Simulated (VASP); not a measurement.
# LiCd (Fd-3m) in VASP: notebook

Runs on LiCd. Level: PBEsol. Tasks: single point.

Everything below comes from runs of VASP 6.6.1. Logs are shortened: lines on timing, memory, paths and dates and some standing lists are left out, and cuts for length are marked.

## 1. The cell of the first run

It takes space group Fd-3m (No. 227, cubic). Conventional cell: a = 6.665 Å, b = 6.665 Å, c = 6.665 Å, α = 90.00°, β = 90.00°, γ = 90.00°. Li (site symmetry -43m) has 4 Li at 2.89 Å and 10 Cd at 2.89 to 3.33 Å within 3.8 Å. Within 3.8 Å of Cd (site symmetry -43m) lie 10 Li at 2.89 to 3.33 Å and 4 Cd at 2.89 Å.

## 2. Single point, PBEsol

INCAR

```
SYSTEM = LiCd
PREC     = Accurate       ! precision mode
ENCUT    = 750            ! plane-wave cutoff, eV
EDIFF    = 1E-6           ! SCF threshold, eV
ISMEAR   = 1              ! smearing method
SIGMA    = 0.1            ! smearing width, eV
LREAL    = .FALSE.        ! projectors in reciprocal space
LASPH    = .TRUE.         ! aspherical terms in the spheres
NELM     = 120            ! most SCF steps
ALGO     = Normal         ! electronic algorithm
ISIF     = 2              ! what is computed and relaxed
LWAVE    = .FALSE.        ! write WAVECAR
LCHARG   = .FALSE.        ! write CHGCAR
GGA      = PS             ! functional
NBANDS   = 40             ! bands
GGA_COMPAT= .FALSE.
```

KPOINTS

```
regular mesh
0
G
  4 2 4
  0 0 0
```

POSCAR

```
LiCd
1.0
    0.0000000000      3.3324203900      3.3324203900
    6.6648407800      0.0000000000      6.6648407800
    3.3324203900      3.3324203900      0.0000000000
Li Cd
4 4
Direct
    0.2500000000      0.1250000000      0.2500000000
    0.0000000000      0.0000000000      0.0000000000
    0.2500000000      0.6250000000      0.2500000000
    0.0000000000      0.5000000000      0.0000000000
    0.7500000000      0.3750000000      0.7500000000
    0.5000000000      0.2500000000      0.5000000000
    0.7500000000      0.8750000000      0.7500000000
    0.5000000000      0.7500000000      0.5000000000
```

Potentials or basis: VASP PAW PBE potentials, release 64 (Li_sv, Cd).

Started as:

```console
$ cat potpaw_PBE.64/Li_sv/POTCAR potpaw_PBE.64/Cd/POTCAR > POTCAR
$ mpirun -np 1 vasp_std > vasp.out
```

OUTCAR:

```text
SYSTEM = LiCd
   PREC = Accurate
   ENCUT = 750
   EDIFF = 1E-6
   ISMEAR = 1
   LREAL = .FALSE.
   LASPH = .TRUE.
   NELM = 120
   ISIF = 2
   GGA = PS

 ion  position               nearest neighbor table
   1  0.250  0.125  0.250-   6 2.89   8 2.89   6 2.89   6 2.89
   2  0.000  0.000  0.000-   7 2.89   7 2.89   5 2.89   7 2.89
   3  0.250  0.625  0.250-   8 2.89   6 2.89   8 2.89   8 2.89
   4  0.000  0.500  0.000-   5 2.89   5 2.89   5 2.89   7 2.89
   5  0.750  0.375  0.750-   4 2.89   6 2.89   2 2.89   6 2.89   6 2.89   8 2.89   4 2.89   4 2.89

   6  0.500  0.250  0.500-   1 2.89   5 2.89   1 2.89   3 2.89   1 2.89   7 2.89   5 2.89   5 2.89

   7  0.750  0.875  0.750-   2 2.89   8 2.89   8 2.89   4 2.89   6 2.89   8 2.89   2 2.89   2 2.89

   8  0.500  0.750  0.500-   3 2.89   7 2.89   1 2.89   3 2.89   5 2.89   3 2.89   7 2.89   7 2.89

  LATTYP: Found a trigonal (rhomboedric) cell.
 ALAT       =     8.1627295639
 COS(alpha) =     0.8333333333

  Lattice vectors:

 A1 = (   3.3324203900,  -6.6648407800,   3.3324203900)
 A2 = (   6.6648407800,  -3.3324203900,   3.3324203900)
 A3 = (   3.3324203900,  -3.3324203900,   6.6648407800)

Analysis of symmetry for initial positions (statically):
=====================================================================
 Subroutine PRICEL returns following result:

  LATTYP: Found a face centered cubic cell.
 ALAT       =     6.6648407800

  Lattice vectors:

 A1 = (   0.0000000000,   3.3324203900,   3.3324203900)
 A2 = (   3.3324203900,   0.0000000000,   3.3324203900)
 A3 = (   3.3324203900,   3.3324203900,   0.0000000000)

   2 primitive cells build up your supercell.

 Routine SETGRP: Setting up the symmetry group for a
 trigonal (rhombohedral) supercell.

 Subroutine GETGRP returns: Found 12 space group operations
 (whereof  6 operations were pure point group operations)
 out of a pool of 12 trial point group operations.

The static configuration has the point symmetry C_3v.
 The point group associated with its full space group is D_3d.

Analysis of symmetry for dynamics (positions and initial velocities):
=====================================================================
 Subroutine PRICEL returns following result:

  LATTYP: Found a face centered cubic cell.
 ALAT       =     6.6648407800

  Lattice vectors:

 A1 = (   0.0000000000,   3.3324203900,   3.3324203900)
 A2 = (   3.3324203900,   0.0000000000,   3.3324203900)
 A3 = (   3.3324203900,   3.3324203900,   0.0000000000)

   2 primitive cells build up your supercell.

 Routine SETGRP: Setting up the symmetry group for a
 trigonal (rhombohedral) supercell.

 Subroutine GETGRP returns: Found 12 space group operations
 (whereof  6 operations were pure point group operations)
 out of a pool of 12 trial point group operations.

The dynamic configuration has the point symmetry C_3v.
 The point group associated with its full space group is D_3d.

 Subroutine INISYM returns: Found 12 space group operations
 (whereof  6 operations are pure point group operations),
 and found     2 'primitive' translations

----------------------------------------------------------------------------------------

                                     Primitive cell

  volume of cell :      74.0132

  direct lattice vectors                    reciprocal lattice vectors
     0.000000000  3.332420390  3.332420390    -0.150041094  0.150041094  0.150041094
     3.332420390  0.000000000  3.332420390     0.150041094 -0.150041094  0.150041094
     3.332420390  3.332420390  0.000000000     0.150041094  0.150041094 -0.150041094

  length of vectors
     4.712754111  4.712754111  4.712754111     0.259878798  0.259878798  0.259878798

  position of ions in fractional coordinates (direct lattice)
     0.250000000  0.250000000  0.250000000
     0.000000000  0.000000000  0.000000000
     0.750000000  0.750000000  0.750000000
     0.500000000  0.500000000  0.500000000
[... 32 lines left out ...]
|           W    W   A  A   R    R  NN   N  II  NN   N  G    G  !!!           |
|           W    W  A    A  R    R  N N  N  II  N N  N  G       !!!           |
|           W WW W  AAAAAA  RRRRR   N  N N  II  N  N N  G  GGG   !            |
|           WW  WW  A    A  R   R   N   NN  II  N   NN  G    G                |
|           W    W  A    A  R    R  N    N  II  N    N   GGGG   !!!           |
|                                                                             |
|     Your reciprocal lattice and k-lattice belong to different lattice       |
|     classes:                                                                |
|                                                                             |
|        The reciprocal lattice is rhombohedral (trigonal),                   |
|        whereas your k-lattice is body-centered cubic.                       |
|                                                                             |
|     Results are often still useful ...                                      |
|                                                                             |
 -----------------------------------------------------------------------------

 Subroutine IBZKPT returns following result:
 ===========================================

 Found      8 irreducible k-points:

 Following reciprocal coordinates:
            Coordinates               Weight
  0.000000  0.000000  0.000000      1.000000
  0.250000  0.000000  0.000000      6.000000
  0.500000  0.000000  0.000000      3.000000
  0.000000  0.500000  0.000000      1.000000
  0.250000  0.500000  0.000000      6.000000
  0.500000  0.500000  0.000000      3.000000
  0.500000  0.000000  0.250000      6.000000
 -0.250000  0.000000  0.250000      6.000000
   k-points           NKPTS =      8   k-points in BZ     NKDIM =      8   number of bands    NBANDS=     40
   number of dos      NEDOS =    301   number of ions     NIONS =      8
   total plane-waves  NPLWV = 148176
   dimension x,y,z NGX =    42 NGY =   84 NGZ =   42
   dimension x,y,z NGXF=    84 NGYF=  168 NGZF=   84
   ions per type =               4   4
   NGX,Y,Z   is equivalent  to a cutoff of  14.82, 14.82, 14.82 a.u.
   NGXF,Y,Z  is equivalent  to a cutoff of  29.63, 29.63, 29.63 a.u.
 SYSTEM =  LiCd
   PREC   = accura    normal or accurate (medium, high low for compatibility)
   ISTART =      0    job   : 0-new  1-cont  2-samecut
   ICHARG =      2    charge: 1-file 2-atom 10-const
   ISPIN  =      1    spin polarized calculation?
   LNONCOLLINEAR =      F non collinear calculations
   LSORBIT =      F    spin-orbit coupling
   LASPH  =      T    aspherical Exc in radial PAW
   ENCUT  =  750.0 eV  55.12 Ry    7.42 a.u.  10.52 21.05 10.52*2*pi/ulx,y,z
   NELM   =    120;   NELMIN=  2; NELMDL= -5     # of ELM steps
   EDIFF  = 0.1E-05   stopping-criterion for ELM
   LREAL  =      F    real-space projection
   EDIFFG = 0.1E-04   stopping-criterion for IOM
   NSW    =      0    number of steps for IOM
   IBRION =     -1    ionic relax: 0-MD 1-quasi-New 2-CG
   NFREE  =      0    steps in history (QN), initial steepest desc. (CG)
   ISIF   =      2    stress and relaxation
   ISYM   =      2    0-nonsym 1-usesym 2-fastsym
   POTIM  = 0.5000    time-step for ionic-motion
   TEBEG  =    0.0;   TEEND  =   0.0 temperature during run
   PSTRESS=    0.0 pullay stress
   NELECT =      60.0000    total number of electrons
   NUPDOWN=      -1.0000    fix difference up-down
   EMIN   =  10.00;   EMAX   =-10.00  energy-range for DOS
   EFERMI =   0.00;   METHOD = LEGACY
   ISMEAR =     1;   SIGMA  =   0.10  broadening in eV -4-tet -1-fermi 0-gaus
   EFERMI_NEDOS =   21; number of points for ismear=-14 and -15
   IALGO  =     38    algorithm
   IMIX   =      4    mixing-type and parameters
     AMIX     =   0.40;   BMIX     =  1.00
     AMIX_MAG =   1.60;   BMIX_MAG =  1.00
  volume/ion in A,a.u.               =      18.50       124.87
  Fermi-wavevector in a.u.,A,eV,Ry     =   1.211562  2.289519 19.971737  1.467881
  Thomas-Fermi vector in A             =   2.347073
   LORBIT       =      0    0 simple, 1 ext, 2 COOP (PROOUT), +10 PAW based schemes
   GGA     = PS    functional components
   LHFCALC =     F    Hartree Fock is set to
   AEXX    =    0.0000 exact exchange contribution
   IVDW    =     0    specifies the selected vdW correction
   LEPSILON=     F    determine dielectric tensor
   LRPA    =     F    only Hartree local field effects (RPA)
 non-spin polarized calculation
 Methfessel and Paxton  Order N= 1 SIGMA  =   0.10
  energy-cutoff  :      750.00
  volume of cell :      148.03
 maximum number of plane-waves:      6924
   NGX = 21   NGY = 43   NGZ = 21

 number of electron      60.0000008 magnetization

 Free energy of the ion-electron system (eV)
  ---------------------------------------------------
  ext. energy  EPLUGINS =         0.00000000
  ---------------------------------------------------
  free energy    TOTEN  =       -14.82829331 eV

  energy without entropy =      -14.81374766  energy(sigma->0) =      -14.82344476

 E-fermi :   1.9356     XC(G=0):  -9.7418

 val. band max:        1.9088725129   @ k =   0.2500   0.0000   0.0000
 cond. band min:       2.0636023429   @ k =   0.2500   0.5000   0.0000
 fundamental gap:      0.1547298300
 Fermi energy:         1.9355515782

 k-point     1 :       0.0000    0.0000    0.0000
  band No.  band energies     occupation
      1     -43.6744      2.00000
      2     -43.6681      2.00000
      3     -43.6558      2.00000
      4     -43.6497      2.00000
      5      -7.0753      2.00000
      6      -7.0753      2.00000
[... 333 lines left out ...]
     39       7.7055      0.00000
     40       8.0996      0.00000

------------------------ aborting loop because EDIFF is reached ----------------------------------------

  FORCE on cell =-STRESS in cart. coord.  units (eV):
  Direction    XX          YY          ZZ          XY          YZ          ZX
  --------------------------------------------------------------------------------------
  -------------------------------------------------------------------------------------
  Total       -1.0666506     -1.0666506     -1.0666506     -0.0000143     -0.0000143      0.0000143
  in kB      -11.5449867    -11.5449867    -11.5449867     -0.0001548     -0.0001548      0.0001548
  external PRESSURE =     -11.5449867 kB  Pullay stress =       0.0000000 kB

 VOLUME and BASIS-vectors are now :
 -----------------------------------------------------------------------------
  energy-cutoff  :      750.00
  volume of cell :      148.03
      direct lattice vectors                 reciprocal lattice vectors
     0.000000000  3.332420390  3.332420390    -0.150041094  0.150041094  0.150041094
     6.664840780  0.000000000  6.664840780     0.075020547 -0.075020547  0.075020547
     3.332420390  3.332420390  0.000000000     0.150041094  0.150041094 -0.150041094

 POSITION                                       TOTAL-FORCE (eV/Angst)
 -----------------------------------------------------------------------------------
      1.66621      1.66621      1.66621         0.000004     -0.000004      0.000004
      0.00000      0.00000      0.00000        -0.000004      0.000004     -0.000004
      4.99863      1.66621      4.99863         0.000004     -0.000004      0.000004
      3.33242      0.00000      3.33242        -0.000004      0.000004     -0.000004
      4.99863      4.99863      4.99863        -0.000009      0.000009     -0.000009
      3.33242      3.33242      3.33242         0.000009     -0.000009      0.000009
      8.33105      4.99863      8.33105        -0.000009      0.000009     -0.000009
      6.66484      3.33242      6.66484         0.000009     -0.000009      0.000009
 -----------------------------------------------------------------------------------
    total drift:                               -0.000000     -0.000000      0.000000

  FREE ENERGIE OF THE ION-ELECTRON SYSTEM (eV)
  ---------------------------------------------------
  free  energy   TOTEN  =       -14.8282933111 eV

  energy  without entropy=      -14.8137476563  energy(sigma->0) =      -14.82344476
```

Wall time 82 s (1 thread of Intel Xeon Platinum 8259CL at 2.50GHz (Skylake/Cascade Lake), shared host); peak memory 0.39 GiB.

What came out:

```
Free energy            : -14.8283 eV
Pressure               : -1.2 GPa
Band gap on the k mesh : zero (bands 30 and 31 overlap by 4.13 eV)
```

Levels at points of the mesh, in eV from the Fermi level:
```csv
k point,band 26,band 27,band 28,band 29,band 30,band 31,band 32,band 33,band 34,band 35
"(0.00, 0.00, 0.00)",-5.08,-3.51,1.70,1.70,2.98,2.98,3.33,3.36,3.36,3.36
"(0.50, 0.00, 0.00)",-3.75,-3.75,-3.51,-0.85,-0.85,1.70,1.70,2.45,2.45,2.98
"(0.00, 0.50, 0.00)",-6.44,-0.85,-0.85,2.03,2.03,2.03,2.03,3.61,3.61,3.89
"(0.50, 0.50, 0.00)",-4.89,-2.78,-2.78,-0.85,-0.85,-0.03,-0.03,2.69,2.69,4.73
```

Caveat: the k points lie up to 0.41 Å⁻¹ apart, too coarse for converged energies and pressures of a metal; the PAW data sets were made with another functional, which shifts forces and pressure a little.

## 3. Single point, PBEsol

INCAR

```
SYSTEM = LiCd
ALGO     = Normal         ! electronic algorithm
EDIFF    = 1E-6           ! SCF threshold, eV
ENCUT    = 750            ! plane-wave cutoff, eV
GGA      = PS             ! functional
GGA_COMPAT= .FALSE.      
ISIF     = 2              ! what is computed and relaxed
ISMEAR   = 1              ! smearing method
LASPH    = .TRUE.         ! aspherical terms in the spheres
LCHARG   = .FALSE.        ! write CHGCAR
LREAL    = .FALSE.        ! projectors in reciprocal space
LWAVE    = .FALSE.        ! write WAVECAR
NBANDS   = 74             ! bands
NELM     = 120            ! most SCF steps
PREC     = Accurate       ! precision mode
SIGMA    = 0.1            ! smearing width, eV
```

KPOINTS

```
k-points
0
G
  2 2 4
  0 0 0
```

POSCAR

```
LiCd
1.0
    0.0000000000      6.6648407800      6.6648407800
    6.6648407800      0.0000000000      6.6648407800
    3.3324203900      3.3324203900      0.0000000000
Li Cd
8 8
Direct
    0.1250000000      0.1250000000      0.2500000000
    0.0000000000      0.0000000000      0.0000000000
    0.1250000000      0.6250000000      0.2500000000
    0.0000000000      0.5000000000      0.0000000000
    0.6250000000      0.1250000000      0.2500000000
    0.5000000000      0.0000000000      0.0000000000
    0.6250000000      0.6250000000      0.2500000000
    0.5000000000      0.5000000000      0.0000000000
    0.3750000000      0.3750000000      0.7500000000
    0.2500000000      0.2500000000      0.5000000000
    0.3750000000      0.8750000000      0.7500000000
    0.2500000000      0.7500000000      0.5000000000
    0.8750000000      0.3750000000      0.7500000000
    0.7500000000      0.2500000000      0.5000000000
    0.8750000000      0.8750000000      0.7500000000
    0.7500000000      0.7500000000      0.5000000000
```

Potentials or basis: VASP PAW PBE potentials, release 64 (Li_sv, Cd).

Started as:

```console
$ cat potpaw_PBE.64/Li_sv/POTCAR potpaw_PBE.64/Cd/POTCAR > POTCAR
$ mpirun -np 1 vasp_std > vasp.out
```

Wall time 5.7 min (1 thread of Intel Xeon Platinum 8259CL at 2.50GHz (Skylake/Cascade Lake), shared host); peak memory 0.74 GiB.

It converged, with:

* Free energy: -29.6569 eV
* Pressure: -1.1 GPa
* Band gap on the k mesh: zero (bands 60 and 61 overlap by 2.85 eV)

Levels at points of the mesh, in eV from the Fermi level:
```
           k point  band 57  band 58  band 59  band 60  band 61  band 62  band 63  band 64
(0.00, 0.00, 0.00)    -0.85     1.70     1.70     1.70     1.70     2.45     2.45     2.98
(0.50, 0.00, 0.00)    -0.85    -0.85    -0.03    -0.03     2.03     2.03     2.03     2.03
(0.50, 0.50, 0.00)     0.13     0.13     0.31     0.31     0.31     0.31     1.20     1.20
(0.00, 0.00, 0.50)    -0.85    -0.85    -0.85    -0.85     1.70     1.70     1.70     1.70
(0.50, 0.00, 0.50)    -0.85    -0.85    -0.85    -0.85    -0.03    -0.03    -0.03    -0.03
(0.50, 0.50, 0.50)    -1.41    -1.41    -1.41    -1.41    -1.15    -1.15     1.20     1.20
```

Caveat: the k points lie up to 0.41 Å⁻¹ apart, too coarse for converged energies and pressures of a metal; the PAW data sets were made with another functional, which shifts forces and pressure a little.
